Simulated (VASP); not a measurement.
# Hf2Ga (I4/mcm) in VASP: further runs

Hf2Ga is run at these levels: PBEsol; tasks: single point.

Program: VASP 6.6.1. These are calculated values, not measurements. Logs are shortened: lines on timing, memory, paths and dates and some standing lists are left out, and cuts for length are marked.

## (1) The cell of the first run

Symmetry: I4/mcm, No. 140, tetragonal system. Conventional cell: a = 6.385 Å, b = 6.385 Å, c = 5.098 Å, α = 90.00°, β = 90.00°, γ = 90.00°. Hf (site symmetry m2m) has 4 Ga at 2.74 Å and 11 Hf at 2.77 to 3.42 Å within 3.6 Å. Within 3.4 Å of Ga (site symmetry 422) lie 2 Ga at 2.55 Å and 8 Hf at 2.74 Å.

## (2) Single point, PBEsol

File INCAR:

```
ALGO = Fast ; EDIFF = 1E-6
ENCUT = 520 ; GGA = PS
ISIF = 2 ; ISMEAR = 0
LASPH = T ; LCHARG = F
LREAL = F ; LWAVE = F
NBANDS = 42 ; NELM = 80
PREC = Accurate ; SIGMA = 0.1
```

File KPOINTS:

```
k-points
0
Gamma
  8 8 8
```

File POSCAR:

```
Hf2Ga
1.0
   -3.1926057096      3.1926057096      2.5488249394
    3.1926057096     -3.1926057096      2.5488249394
    3.1926057096      3.1926057096     -2.5488249394
Hf Ga
4 2
Direct
    0.1531484088      0.6531484088      0.8062968177
    0.6531484088      0.8468515912      0.5000000000
    0.8468515912      0.3468515912      0.1937031823
    0.3468515912      0.1531484088      0.5000000000
    0.7500000000      0.7500000000      0.0000000000
    0.2500000000      0.2500000000      0.0000000000
```

Potentials or basis: VASP PAW PBE potentials, release 64 (Hf_pv, Ga_d).

On the command line:

```sh
$ cat potpaw_PBE.64/Hf_pv/POTCAR potpaw_PBE.64/Ga_d/POTCAR > POTCAR
$ mpirun -np 1 vasp_std > vasp.out
```

OUTCAR:

```text
EDIFF = 1E-6
   ENCUT = 520
   GGA = PS
   ISIF = 2
   ISMEAR = 0
   LASPH = T
   LREAL = F
   NELM = 80
   PREC = Accurate

 ion  position               nearest neighbor table
   1  0.153  0.653  0.806-   5 2.74   6 2.74   5 2.74   6 2.74   3 2.77   3 3.09   3 3.09   2 3.21
                             4 3.21   4 3.21   2 3.21   2 3.42   4 3.42   4 3.42   2 3.42
   2  0.653  0.847  0.500-   6 2.74   6 2.74   5 2.74   5 2.74   4 2.77   4 3.09   4 3.09   1 3.21
                             3 3.21   1 3.21   3 3.21   1 3.42   3 3.42   3 3.42   1 3.42
   3  0.847  0.347  0.194-   5 2.74   6 2.74   5 2.74   6 2.74   1 2.77   1 3.09   1 3.09   4 3.21
                             2 3.21   2 3.21   4 3.21   4 3.42   2 3.42   4 3.42   2 3.42
   4  0.347  0.153  0.500-   5 2.74   5 2.74   6 2.74   6 2.74   2 2.77   2 3.09   2 3.09   1 3.21
                             3 3.21   1 3.21   3 3.21   1 3.42   3 3.42   1 3.42   3 3.42
   5  0.750  0.750  0.000-   6 2.55   6 2.55   1 2.74   3 2.74   1 2.74   3 2.74   4 2.74   4 2.74
                             2 2.74   2 2.74
   6  0.250  0.250  0.000-   5 2.55   5 2.55   1 2.74   3 2.74   1 2.74   3 2.74   2 2.74   2 2.74
                             4 2.74   4 2.74

  LATTYP: Found a body centered tetragonal cell.
 ALAT       =     6.3852114192
 C/A-ratio  =     0.7983525594

  Lattice vectors:

 A1 = (  -3.1926057096,   3.1926057096,   2.5488249394)
 A2 = (   3.1926057096,  -3.1926057096,   2.5488249394)
 A3 = (   3.1926057096,   3.1926057096,  -2.5488249394)

Analysis of symmetry for initial positions (statically):
=====================================================================
 Subroutine PRICEL returns:
 Original cell was already a primitive cell.

 Routine SETGRP: Setting up the symmetry group for a
 body centered tetragonal supercell.

 Subroutine GETGRP returns: Found 16 space group operations
 (whereof  8 operations were pure point group operations)
 out of a pool of 16 trial point group operations.

The static configuration has the point symmetry C_4h.
 The point group associated with its full space group is D_4h.

Analysis of symmetry for dynamics (positions and initial velocities):
=====================================================================
 Subroutine PRICEL returns:
 Original cell was already a primitive cell.

 Routine SETGRP: Setting up the symmetry group for a
 body centered tetragonal supercell.

 Subroutine GETGRP returns: Found 16 space group operations
 (whereof  8 operations were pure point group operations)
 out of a pool of 16 trial point group operations.

The dynamic configuration has the point symmetry C_4h.
 The point group associated with its full space group is D_4h.

 Subroutine INISYM returns: Found 16 space group operations
 (whereof  8 operations are pure point group operations),
 and found     1 'primitive' translations

----------------------------------------------------------------------------------------

                                     Primitive cell

  volume of cell :     103.9180

  direct lattice vectors                    reciprocal lattice vectors
    -3.192605710  3.192605710  2.548824939     0.000000000  0.156611886  0.196168828
     3.192605710 -3.192605710  2.548824939     0.156611886  0.000000000  0.196168828
     3.192605710  3.192605710 -2.548824939     0.156611886  0.156611886  0.000000000

  length of vectors
     5.184782638  5.184782638  5.184782638     0.251016915  0.251016915  0.221482653

  position of ions in fractional coordinates (direct lattice)
     0.153148409  0.653148409  0.806296818
     0.653148409  0.846851591  0.500000000
     0.846851591  0.346851591  0.193703182
     0.346851591  0.153148409  0.500000000
     0.750000000  0.750000000  0.000000000
     0.250000000  0.250000000  0.000000000

  ion indices of the primitive-cell ions
   primitive index   ion index
                 1           1
                 2           2
                 3           3
                 4           4
                 5           5
                 6           6

----------------------------------------------------------------------------------------

 KPOINTS: k-points

Automatic generation of k-mesh.
 Grid dimensions read from file:
 generate k-points for:    8    8    8

 Generating k-lattice:

  Cartesian coordinates                     Fractional coordinates (reciprocal lattice)
     0.000000000  0.019576486  0.024521103     0.125000000  0.000000000 -0.000000000
     0.019576486  0.000000000  0.024521103     0.000000000  0.125000000 -0.000000000
     0.019576486  0.019576486  0.000000000     0.000000000  0.000000000  0.125000000

  Length of vectors
     0.031377114  0.031377114  0.027685332

  Shift w.r.t. Gamma in fractional coordinates (k-lattice)
     0.000000000  0.000000000  0.000000000

 Subroutine IBZKPT returns following result:
 ===========================================

 Found     59 irreducible k-points:

 Following reciprocal coordinates:
            Coordinates               Weight
  0.000000  0.000000  0.000000      1.000000
  0.125000  0.000000  0.000000      8.000000
  0.250000  0.000000  0.000000      8.000000
  0.375000  0.000000 -0.000000      8.000000
  0.500000  0.000000  0.000000      4.000000
  0.125000  0.125000  0.000000      8.000000
[... 16 lines left out ...]
  0.250000  0.125000  0.125000     16.000000
  0.375000  0.125000  0.125000      8.000000
 [... further k-points ...]
   k-points           NKPTS =     59   k-points in BZ     NKDIM =     59   number of bands    NBANDS=     42
   number of dos      NEDOS =    301   number of ions     NIONS =      6
   total plane-waves  NPLWV =  64000
   dimension x,y,z NGX =    40 NGY =   40 NGZ =   40
   dimension x,y,z NGXF=    80 NGYF=   80 NGZF=   80
   ions per type =               4   2
   NGX,Y,Z   is equivalent  to a cutoff of  12.83, 12.83, 12.83 a.u.
   NGXF,Y,Z  is equivalent  to a cutoff of  25.65, 25.65, 25.65 a.u.
 SYSTEM =  unknown system
   PREC   = accura    normal or accurate (medium, high low for compatibility)
   ISTART =      0    job   : 0-new  1-cont  2-samecut
   ICHARG =      2    charge: 1-file 2-atom 10-const
   ISPIN  =      1    spin polarized calculation?
   LNONCOLLINEAR =      F non collinear calculations
   LSORBIT =      F    spin-orbit coupling
   LASPH  =      T    aspherical Exc in radial PAW
   ENCUT  =  520.0 eV  38.22 Ry    6.18 a.u.   9.64  9.64  9.64*2*pi/ulx,y,z
   NELM   =     80;   NELMIN=  2; NELMDL= -5     # of ELM steps
   EDIFF  = 0.1E-05   stopping-criterion for ELM
   LREAL  =      F    real-space projection
   EDIFFG = 0.1E-04   stopping-criterion for IOM
   NSW    =      0    number of steps for IOM
   IBRION =     -1    ionic relax: 0-MD 1-quasi-New 2-CG
   NFREE  =      0    steps in history (QN), initial steepest desc. (CG)
   ISIF   =      2    stress and relaxation
   ISYM   =      2    0-nonsym 1-usesym 2-fastsym
   POTIM  = 0.5000    time-step for ionic-motion
   TEBEG  =    0.0;   TEEND  =   0.0 temperature during run
   PSTRESS=    0.0 pullay stress
   NELECT =      66.0000    total number of electrons
   NUPDOWN=      -1.0000    fix difference up-down
   EMIN   =  10.00;   EMAX   =-10.00  energy-range for DOS
   EFERMI =   0.00;   METHOD = LEGACY
   ISMEAR =     0;   SIGMA  =   0.10  broadening in eV -4-tet -1-fermi 0-gaus
   EFERMI_NEDOS =   21; number of points for ismear=-14 and -15
   IALGO  =     68    algorithm
   IMIX   =      4    mixing-type and parameters
     AMIX     =   0.40;   BMIX     =  1.00
     AMIX_MAG =   1.60;   BMIX_MAG =  1.00
  volume/ion in A,a.u.               =      17.32       116.88
  Fermi-wavevector in a.u.,A,eV,Ry     =   1.407211  2.659244 26.942847  1.980243
  Thomas-Fermi vector in A             =   2.529493
   LORBIT       =      0    0 simple, 1 ext, 2 COOP (PROOUT), +10 PAW based schemes
   GGA     = PS    functional components
   LHFCALC =     F    Hartree Fock is set to
   AEXX    =    0.0000 exact exchange contribution
   IVDW    =     0    specifies the selected vdW correction
   LEPSILON=     F    determine dielectric tensor
   LRPA    =     F    only Hartree local field effects (RPA)
 non-spin polarized calculation
 RMM-DIIS sequential band-by-band and
 Gauss-broadening in eV      SIGMA  =   0.10
  energy-cutoff  :      520.00
  volume of cell :      103.92
 maximum number of plane-waves:      2829
   NGX = 19   NGY = 19   NGZ = 19

 number of electron      66.0000000 magnetization

 Free energy of the ion-electron system (eV)
  ---------------------------------------------------
  ext. energy  EPLUGINS =         0.00000000
  ---------------------------------------------------
  free energy    TOTEN  =       -50.90639813 eV

  energy without entropy =      -50.88529920  energy(sigma->0) =      -50.89584866

 E-fermi :   5.7546     XC(G=0): -12.3228

 val. band max:        5.7540594018   @ k =  -0.3750   0.5000   0.2500
 cond. band min:       5.7799575778   @ k =   0.1250   0.1250   0.1250
 fundamental gap:      0.0258981760
 Fermi energy:         5.7545653957

 k-point     1 :       0.0000    0.0000    0.0000
  band No.  band energies     occupation
      1     -24.3121      2.00000
      2     -24.3057      2.00000
      3     -24.0244      2.00000
      4     -24.0244      2.00000
      5     -23.9556      2.00000
      6     -23.9556      2.00000
[... 34 lines left out ...]
     41       9.9954      0.00000
     42      10.6805      0.00000

 k-point     2 :       0.1250    0.0000    0.0000
  band No.  band energies     occupation
      1     -24.3310      2.00000
      2     -24.3023      2.00000
      3     -24.0615      2.00000
      4     -24.0512      2.00000
      5     -23.9385      2.00000
      6     -23.9062      2.00000
[... 34 lines left out ...]
     41      10.0149      0.00000
     42      11.6841      0.00000

 k-point     3 :       0.2500    0.0000    0.0000
  band No.  band energies     occupation
      1     -24.3612      2.00000
      2     -24.3103      2.00000
      3     -24.0933      2.00000
      4     -24.0448      2.00000
      5     -23.8962      2.00000
      6     -23.8634      2.00000
[... 897 lines left out ...]
      4     -24.0006      2.00000
      5     -23.8960      2.00000
      6     -23.8775      2.00000
[... 34 lines left out ...]
     41      10.5110      0.00000
     42      11.1552      0.00000

 k-point    24 :       0.3750    0.1250    0.1250
  band No.  band energies     occupation
      1     -24.3454      2.00000
      2     -24.3454      2.00000
      3     -24.0550      2.00000
      4     -24.0550      2.00000
      5     -23.8739      2.00000
      6     -23.8739      2.00000
[... 34 lines left out ...]
     41      10.3737      0.00000
     42      10.5134      0.00000

 [... further k-points ...]

------------------------ aborting loop because EDIFF is reached ----------------------------------------

  FORCE on cell =-STRESS in cart. coord.  units (eV):
  Direction    XX          YY          ZZ          XY          YZ          ZX
  --------------------------------------------------------------------------------------
  -------------------------------------------------------------------------------------
  Total        9.5112641      9.5112641      9.5947034      0.0000000      0.0000000      0.0000000
  in kB      146.6419591    146.6419591    147.9284011      0.0000000      0.0000000      0.0000000
  external PRESSURE =     147.0707731 kB  Pullay stress =       0.0000000 kB

 VOLUME and BASIS-vectors are now :
 -----------------------------------------------------------------------------
  energy-cutoff  :      520.00
  volume of cell :      103.92
      direct lattice vectors                 reciprocal lattice vectors
    -3.192605710  3.192605710  2.548824939     0.000000000  0.156611886  0.196168828
     3.192605710 -3.192605710  2.548824939     0.156611886  0.000000000  0.196168828
     3.192605710  3.192605710 -2.548824939     0.156611886  0.156611886  0.000000000

 POSITION                                       TOTAL-FORCE (eV/Angst)
 -----------------------------------------------------------------------------------
      4.17049      0.97788     -0.00000        -0.003895     -0.003895     -0.000000
      2.21472      0.97788      2.54882         0.003895     -0.003895      0.000000
     -0.97788      2.21472      2.54882         0.003895      0.003895      0.000000
      0.97788      2.21472      0.00000        -0.003895      0.003895      0.000000
      0.00000      0.00000      3.82324         0.000000      0.000000      0.000000
      0.00000      0.00000      1.27441        -0.000000      0.000000      0.000000
 -----------------------------------------------------------------------------------
    total drift:                               -0.000000     -0.000000      0.000000

  FREE ENERGIE OF THE ION-ELECTRON SYSTEM (eV)
  ---------------------------------------------------
  free  energy   TOTEN  =       -50.9063981304 eV

  energy  without entropy=      -50.8852991965  energy(sigma->0) =      -50.89584866
```

Run time: 2.9 min. Hardware: 1 thread of Intel Xeon 6975P-C (Granite Rapids), shared host; peak memory 0.38 GiB.

What came out:

```
Free energy            : -50.9064 eV
Pressure               : 14.7 GPa
Largest force          : 0.006 eV/Å
Band gap on the k mesh : zero (bands 33 and 34 overlap by 0.92 eV)
```

Forces in eV/Å, atoms in the order of the input:
```
Hf  -0.004 -0.004  0.000
Hf   0.004 -0.004  0.000
Hf   0.004  0.004  0.000
Hf  -0.004  0.004  0.000
Ga   0.000  0.000  0.000
Ga   0.000  0.000  0.000
```

Caveat: the cell stands under pressure; the PAW data sets were made with another functional, which shifts forces and pressure a little; spin-orbit coupling is left out, which moves the levels of the heavy elements.

(Continued in part 2 of 2.)

The gap in the log of VASP goes by the Fermi energy; the results here count the filled bands.